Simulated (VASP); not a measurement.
# Rb3Tl (Fm-3m) in VASP: further runs, part 2 of 2

VASP 6.6.1. The steps go on from the part before.

## 6. Relaxation of cell and atoms, PBEsol+D3(BJ)

This run uses another cell than the first one, of 59.27 Å³/atom.

Contents of INCAR:

```
  ALGO = Normal
  EDIFF = 1E-7
  EDIFFG = -0.01
  ENCUT = 500
  GGA = PS
  GGA_COMPAT = False
  IBRION = 2
  ISIF = 3
  ISMEAR = 1
  IVDW = 12
  LASPH = True
  LCHARG = False
  LREAL = False
  LWAVE = False
  NELM = 120
  NELMIN = 4
  NSW = 80
  PREC = Accurate
  SIGMA = 0.1
```

Contents of KPOINTS:

```
k-points
0
Gamma
  5 5 5
```

Contents of POSCAR:

```
Rb3Tl
1.0
    0.0000000000      4.9123180000      4.9123180000
    4.9123180000      0.0000000000      4.9123180000
    4.9123180000      4.9123180000      0.0000000000
Rb Tl
3 1
Direct
    0.2500000000      0.2500000000      0.2500000000
    0.7500000000      0.7500000000      0.7500000000
    0.5000000000      0.5000000000      0.5000000000
    0.0000000000      0.0000000000      0.0000000000
```

Potentials or basis: VASP PAW PBE potentials, release 64 (Rb_sv, Tl_d).

The run is started by

```bash
$ cat potpaw_PBE.64/Rb_sv/POTCAR potpaw_PBE.64/Tl_d/POTCAR > POTCAR
$ mpirun -np 1 vasp_std > vasp.out
```

It took 3.3 min on 1 thread of Intel Xeon 6975P-C (Granite Rapids), shared host; peak memory 0.44 GiB.

The run converged. Its results:

* Free energy: -6.2281 eV
* Relaxed volume: 48.94 Å³/atom
* Relaxed cell: a = 6.518 Å, b = 6.518 Å, c = 6.518 Å, α = 60.00°, β = 60.00°, γ = 60.00°
* Space group after relaxing (to 0.1 Å): Fm-3m (No. 225)
* Energy gained by relaxing: 31.3 meV/atom
* Ionic steps: 5
* Pressure after relaxing: 0.0 GPa
* Band gap on the k mesh: zero (bands 20 and 21 overlap by 0.29 eV)
* Dispersion energy per atom: -0.223 eV

The path:
| step | energy change (eV) | largest force (eV/Å) | pressure (GPa) | volume (Å³) |
| --- | --- | --- | --- | --- |
| 1 | 0.0000 | 0.0000 | -0.83 | 237.08 |
| 2 | -0.0498 | 0.0000 | -0.70 | 226.68 |
| 3 | -0.1167 | 0.0000 | -0.27 | 205.25 |
| 4 | -0.0372 | 0.0000 | 1.09 | 166.52 |
| 5 | -0.1252 | 0.0000 | -0.01 | 195.76 |

Final structure:
```xyz
4
Lattice="0.0000 4.6086 4.6086 4.6086 0.0000 4.6086 4.6086 4.6086 0.0000" Properties=species:S:1:pos:R:3 pbc="T T T"
Rb    2.3043    2.3043    2.3043
Rb    6.9129    6.9129    6.9129
Rb    4.6086    4.6086    4.6086
Tl    0.0000    0.0000    0.0000
```

Levels at points of the mesh, in eV from the Fermi level:
| k point | band 17 | band 18 | band 19 | band 20 | band 21 | band 22 |
| --- | --- | --- | --- | --- | --- | --- |
| (0.00, 0.00, 0.00) | -11.37 | -6.25 | -0.27 | 0.16 | 0.16 | 0.16 |

Caveat: the volume moved by over 15 % at a fixed basis, so the end points are rough; the PAW data sets were made with another functional, which shifts forces and pressure a little; spin-orbit coupling is left out, which moves the levels of the heavy elements.

## 7. Relaxation of cell and atoms, BLYP+D3(BJ)

This run uses another cell than the first one, of 59.27 Å³/atom.

Contents of INCAR:

```
PREC     = Accurate       # precision mode
ENCUT    = 500            # plane-wave cutoff, eV
EDIFF    = 1E-7           # SCF threshold, eV
ISMEAR   = 1              # smearing method
SIGMA    = 0.1            # smearing width, eV
LREAL    = F              # projectors in reciprocal space
LASPH    = T              # aspherical terms in the spheres
NELM     = 120            # most SCF steps
ALGO     = Normal         # electronic algorithm
ISIF     = 3              # what is computed and relaxed
LWAVE    = F              # write WAVECAR
LCHARG   = F              # write CHGCAR
GGA      = B5             # functional
ALDAX    = 1.0          
AGGAX    = 1.0          
AGGAC    = 1.0          
ALDAC    = 0.0          
IVDW     = 12             # dispersion correction
VDW_S6   = 1.0          
VDW_S8   = 2.6996       
VDW_A1   = 0.4298       
VDW_A2   = 4.2359       
IBRION   = 2              # ionic algorithm
NSW      = 80             # ionic steps
EDIFFG   = -0.01          # ionic threshold
GGA_COMPAT= F            
NELMIN   = 4
```

Contents of KPOINTS:

```
Automatic mesh
0
Gamma
  5 5 5
```

POSCAR is that of step 6.

Potentials or basis: VASP PAW PBE potentials, release 64 (Rb_sv, Tl_d).

The run is started by

```bash
$ cat potpaw_PBE.64/Rb_sv/POTCAR potpaw_PBE.64/Tl_d/POTCAR > POTCAR
$ mpirun -np 1 vasp_std > vasp.out
```

OUTCAR:

```text
PREC = Accurate
   ENCUT = 500
   EDIFF = 1E-7
   ISMEAR = 1
   LREAL = F
   LASPH = T
   NELM = 120
   ISIF = 3
   GGA = B5
   IVDW = 12
   IBRION = 2
   NSW = 80
   EDIFFG = -0.01
   NELMIN = 4
 IVDW          = 12

 ion  position               nearest neighbor table
   1  0.250  0.250  0.250-   3 4.25   4 4.25   4 4.25   4 4.25   4 4.25   3 4.25   3 4.25   3 4.25
                             2 4.91   2 4.91   2 4.91   2 4.91   2 4.91   2 4.91
   2  0.750  0.750  0.750-   3 4.25   4 4.25   3 4.25   3 4.25   3 4.25   4 4.25   4 4.25   4 4.25
                             1 4.91   1 4.91   1 4.91   1 4.91   1 4.91   1 4.91
   3  0.500  0.500  0.500-   1 4.25   2 4.25   1 4.25   1 4.25   1 4.25   2 4.25   2 4.25   2 4.25
                             4 4.91   4 4.91   4 4.91   4 4.91   4 4.91   4 4.91
   4  0.000  0.000  0.000-   1 4.25   2 4.25   2 4.25   2 4.25   2 4.25   1 4.25   1 4.25   1 4.25
                             3 4.91   3 4.91   3 4.91   3 4.91   3 4.91   3 4.91

  LATTYP: Found a face centered cubic cell.
 ALAT       =     9.8246360000

  Lattice vectors:

 A1 = (   0.0000000000,   4.9123180000,   4.9123180000)
 A2 = (   4.9123180000,   0.0000000000,   4.9123180000)
 A3 = (   4.9123180000,   4.9123180000,   0.0000000000)

Analysis of symmetry for initial positions (statically):
=====================================================================
 Subroutine PRICEL returns:
 Original cell was already a primitive cell.

 Routine SETGRP: Setting up the symmetry group for a
 face centered cubic supercell.

 Subroutine GETGRP returns: Found 48 space group operations
 (whereof 48 operations were pure point group operations)
 out of a pool of 48 trial point group operations.

The static configuration has the point symmetry O_h .

Analysis of symmetry for dynamics (positions and initial velocities):
=====================================================================
 Subroutine PRICEL returns:
 Original cell was already a primitive cell.

 Routine SETGRP: Setting up the symmetry group for a
 face centered cubic supercell.

 Subroutine GETGRP returns: Found 48 space group operations
 (whereof 48 operations were pure point group operations)
 out of a pool of 48 trial point group operations.

The dynamic configuration has the point symmetry O_h .

 Subroutine INISYM returns: Found 48 space group operations
 (whereof 48 operations are pure point group operations),
 and found     1 'primitive' translations

----------------------------------------------------------------------------------------

                                     Primitive cell

  volume of cell :     237.0770

  direct lattice vectors                    reciprocal lattice vectors
     0.000000000  4.912318000  4.912318000    -0.101784941  0.101784941  0.101784941
     4.912318000  0.000000000  4.912318000     0.101784941 -0.101784941  0.101784941
     4.912318000  4.912318000  0.000000000     0.101784941  0.101784941 -0.101784941

  length of vectors
     6.947066738  6.947066738  6.947066738     0.176296690  0.176296690  0.176296690

  position of ions in fractional coordinates (direct lattice)
     0.250000000  0.250000000  0.250000000
     0.750000000  0.750000000  0.750000000
     0.500000000  0.500000000  0.500000000
     0.000000000  0.000000000  0.000000000

  ion indices of the primitive-cell ions
   primitive index   ion index
                 1           1
                 2           2
                 3           3
                 4           4

----------------------------------------------------------------------------------------

 KPOINTS: Automatic mesh

Automatic generation of k-mesh.
 Grid dimensions read from file:
 generate k-points for:    5    5    5

 Generating k-lattice:

  Cartesian coordinates                     Fractional coordinates (reciprocal lattice)
    -0.020356988  0.020356988  0.020356988     0.200000000  0.000000000  0.000000000
     0.020356988 -0.020356988  0.020356988     0.000000000  0.200000000  0.000000000
     0.020356988  0.020356988 -0.020356988     0.000000000  0.000000000  0.200000000

  Length of vectors
     0.035259338  0.035259338  0.035259338

  Shift w.r.t. Gamma in fractional coordinates (k-lattice)
     0.000000000  0.000000000  0.000000000

 Subroutine IBZKPT returns following result:
 ===========================================

 Found     10 irreducible k-points:

 Following reciprocal coordinates:
            Coordinates               Weight
  0.000000  0.000000  0.000000      1.000000
  0.200000  0.000000  0.000000      8.000000
  0.400000  0.000000  0.000000      8.000000
  0.200000  0.200000  0.000000      6.000000
  0.400000  0.200000  0.000000     24.000000
 -0.400000  0.200000  0.000000     24.000000
 -0.200000  0.200000  0.000000     12.000000
  0.400000  0.400000  0.000000      6.000000
 -0.400000  0.400000  0.000000     12.000000
 -0.400000  0.400000  0.200000     24.000000
   k-points           NKPTS =     10   k-points in BZ     NKDIM =     10   number of bands    NBANDS=     24
   number of dos      NEDOS =    301   number of ions     NIONS =      4
   total plane-waves  NPLWV = 157464
   dimension x,y,z NGX =    54 NGY =   54 NGZ =   54
   dimension x,y,z NGXF=   108 NGYF=  108 NGZF=  108
   ions per type =               3   1
   NGX,Y,Z   is equivalent  to a cutoff of  12.92, 12.92, 12.92 a.u.
   NGXF,Y,Z  is equivalent  to a cutoff of  25.84, 25.84, 25.84 a.u.
 SYSTEM =  unknown system
   PREC   = accura    normal or accurate (medium, high low for compatibility)
   ISTART =      0    job   : 0-new  1-cont  2-samecut
   ICHARG =      2    charge: 1-file 2-atom 10-const
   ISPIN  =      1    spin polarized calculation?
   LNONCOLLINEAR =      F non collinear calculations
   LSORBIT =      F    spin-orbit coupling
   LASPH  =      T    aspherical Exc in radial PAW
   ENCUT  =  500.0 eV  36.75 Ry    6.06 a.u.  12.67 12.67 12.67*2*pi/ulx,y,z
   NELM   =    120;   NELMIN=  4; NELMDL= -5     # of ELM steps
   EDIFF  = 0.1E-06   stopping-criterion for ELM
   LREAL  =      F    real-space projection
   EDIFFG = -.1E-01   stopping-criterion for IOM
   NSW    =     80    number of steps for IOM
   IBRION =      2    ionic relax: 0-MD 1-quasi-New 2-CG
   NFREE  =      1    steps in history (QN), initial steepest desc. (CG)
   ISIF   =      3    stress and relaxation
   ISYM   =      2    0-nonsym 1-usesym 2-fastsym
   POTIM  = 0.5000    time-step for ionic-motion
   TEBEG  =    0.0;   TEEND  =   0.0 temperature during run
   PSTRESS=    0.0 pullay stress
   NELECT =      40.0000    total number of electrons
   NUPDOWN=      -1.0000    fix difference up-down
   EMIN   =  10.00;   EMAX   =-10.00  energy-range for DOS
   EFERMI =   0.00;   METHOD = LEGACY
   ISMEAR =     1;   SIGMA  =   0.10  broadening in eV -4-tet -1-fermi 0-gaus
   EFERMI_NEDOS =   21; number of points for ismear=-14 and -15
   IALGO  =     38    algorithm
   IMIX   =      4    mixing-type and parameters
     AMIX     =   0.40;   BMIX     =  1.00
     AMIX_MAG =   1.60;   BMIX_MAG =  1.00
  volume/ion in A,a.u.               =      59.27       399.97
  Fermi-wavevector in a.u.,A,eV,Ry     =   0.904618  1.709479 11.134096  0.818333
  Thomas-Fermi vector in A             =   2.028086
   LORBIT       =      0    0 simple, 1 ext, 2 COOP (PROOUT), +10 PAW based schemes
   GGA     = B5    functional components
   LHFCALC =     F    Hartree Fock is set to
   AEXX    =    0.0000 exact exchange contribution
   IVDW    =    12    specifies the selected vdW correction
   LEPSILON=     F    determine dielectric tensor
   LRPA    =     F    only Hartree local field effects (RPA)
 conjugate gradient relaxation of ions
 non-spin polarized calculation
 Methfessel and Paxton  Order N= 1 SIGMA  =   0.10
  energy-cutoff  :      500.00
  volume of cell :      237.08
 maximum number of plane-waves:      6041
 NGX is ok and might be reduce to    54
   NGX = 25   NGY = 25   NGZ = 25

--------------------------------------- Ionic step        1  -------------------------------------------

 number of electron      39.9999998 magnetization

 Free energy of the ion-electron system (eV)
  ---------------------------------------------------
  ext. energy  EPLUGINS =         0.00000000
  ---------------------------------------------------
  free energy    TOTEN  =        -3.53618865 eV

  energy without entropy =       -3.54602489  energy(sigma->0) =       -3.53946740

------------------------ aborting loop because EDIFF is reached ----------------------------------------

 Edisp (eV)   -1.58080

 E8    (eV) :    -1.2924

  FORCE on cell =-STRESS in cart. coord.  units (eV):
  Direction    XX          YY          ZZ          XY          YZ          ZX
  --------------------------------------------------------------------------------------
  -------------------------------------------------------------------------------------
  Total      -0.89695    -0.89695    -0.89695     0.00000     0.00000    -0.00000
  in kB      -6.06161    -6.06161    -6.06161     0.00000     0.00000    -0.00000
  external pressure =       -6.06 kB  Pullay stress =        0.00 kB
[... 65 lines left out ...]
  energy  without entropy=       -5.1522179118  energy(sigma->0) =       -5.14590220

--------------------------------------- Ionic step        3  -------------------------------------------

 number of electron      39.9999998 magnetization

 Free energy of the ion-electron system (eV)
  ---------------------------------------------------
  ext. energy  EPLUGINS =         0.00000000
  ---------------------------------------------------
  free energy    TOTEN  =        -3.38469119 eV

  energy without entropy =       -3.38487496  energy(sigma->0) =       -3.38475245

 E-fermi :   2.1252     XC(G=0):  -6.6746

 val. band max:        2.0717096660   @ k =  -0.4000   0.4000   0.2000
 cond. band min:       2.1486722507   @ k =  -0.2000   0.2000   0.0000
 fundamental gap:      0.0769625847
 Fermi energy:         2.1252452741

 k-point     1 :       0.0000    0.0000    0.0000
  band No.  band energies     occupation
      1     -27.0151      2.00000
      2     -26.4709      2.00000
      3     -26.4617      2.00000
      4     -11.2014      2.00000
      5     -11.2014      2.00000
      6     -11.2014      2.00000
[... 294 lines left out ...]
  FREE ENERGIE OF THE ION-ELECTRON SYSTEM (eV)
  ---------------------------------------------------
  free  energy   TOTEN  =        -5.1769768176 eV

  energy  without entropy=       -5.1771605921  energy(sigma->0) =       -5.17703808

 reached required accuracy - stopping structural energy minimisation
```

It took 3.3 min on 1 thread of Intel Xeon 6975P-C (Granite Rapids), shared host; peak memory 0.44 GiB.

What came out:

```yaml
Free_energy: -5.1770 eV
Relaxed_volume: 51.90 Å³/atom
Relaxed_cell: a = 6.646 Å, b = 6.646 Å, c = 6.646 Å, α = 60.00°, β = 60.00°, γ = 60.00°
Space_group_after_relaxing_to_0.1_Å: Fm-3m (No. 225)
Energy_gained_by_relaxing: 15.0 meV/atom
Ionic_steps: 3
Pressure_after_relaxing: 0.0 GPa
Band_gap_on_the_k_mesh: zero (bands 20 and 21 overlap by 0.27 eV)
Dispersion_energy_per_atom: -0.448 eV
```

The path:
| step | energy change (eV) | largest force (eV/Å) | pressure (GPa) | volume (Å³) |
| --- | --- | --- | --- | --- |
| 1 | 0.0000 | 0.0000 | -0.61 | 237.08 |
| 2 | -0.0258 | 0.0000 | -0.48 | 229.47 |
| 3 | -0.0600 | 0.0000 | 0.01 | 207.61 |

Final structure:
```
Rb Tl
1.0
     0.00000    4.69976    4.69976
     4.69976    0.00000    4.69976
     4.69976    4.69976    0.00000
Rb Tl
3 1
Direct
  0.25000 0.25000 0.25000
  0.75000 0.75000 0.75000
  0.50000 0.50000 0.50000
  0.00000 0.00000 0.00000
```

Levels at points of the mesh, in eV from the Fermi level:
```tsv
k point	band 15	band 16	band 17	band 18	band 19	band 20	band 21	band 22	band 23	band 24
(0.00, 0.00, 0.00)	-11.39	-11.39	-11.39	-6.26	-0.36	0.14	0.14	0.14	1.61	1.61
```

Caveat: the PAW data sets were made with another functional, which shifts forces and pressure a little; spin-orbit coupling is left out, which moves the levels of the heavy elements.

## 8. Overview

| task | level | potentials or basis | cell | gap on the mesh (eV) | pressure (GPa) | relaxed volume (Å³/atom) |
| --- | --- | --- | --- | --- | --- | --- |
| single point | LDA | VASP PAW LDA potentials, release 64 (Rb_sv, Tl_d) | a = 6.507 Å, angles 60.0°, 4 atoms | none | 0.0 | - |
| single point | PBEsol+D3(BJ) | VASP PAW PBE potentials, release 64 (Rb_sv, Tl_d) | a = 6.500 Å, angles 60.0°, 4 atoms | none | 0.0 | - |
| single point | BLYP+D3(BJ) | VASP PAW PBE potentials, release 64 (Rb_sv, Tl_d) | a = 6.651 Å, angles 60.0°, 4 atoms | none | 0.0 | - |
| relaxation of cell and atoms | LDA | VASP PAW LDA potentials, release 64 (Rb_sv, Tl_d) | relaxed from a = 6.947 Å, angles 60.0°, 4 atoms | none | 0.0 | 49.04 |
| relaxation of cell and atoms | PBEsol+D3(BJ) | VASP PAW PBE potentials, release 64 (Rb_sv, Tl_d) | relaxed from a = 6.947 Å, angles 60.0°, 4 atoms | none | 0.0 | 48.94 |
| relaxation of cell and atoms | BLYP+D3(BJ) | VASP PAW PBE potentials, release 64 (Rb_sv, Tl_d) | relaxed from a = 6.947 Å, angles 60.0°, 4 atoms | none | 0.0 | 51.90 |

Alike in all rows: no spin polarisation; k mesh 5 × 5 × 5; cutoff (eV) 500; smearing methfessel-paxton 0.1 eV.

Caveats: spin-orbit coupling is left out, which moves the levels of the heavy elements; the PAW data sets were made with another functional, which shifts forces and pressure a little (at least some runs); the volume moved by over 15 % at a fixed basis, so the end points are rough (at least some runs).

Total energies depend on the potentials used, so only differences within one code and one set of settings carry meaning.
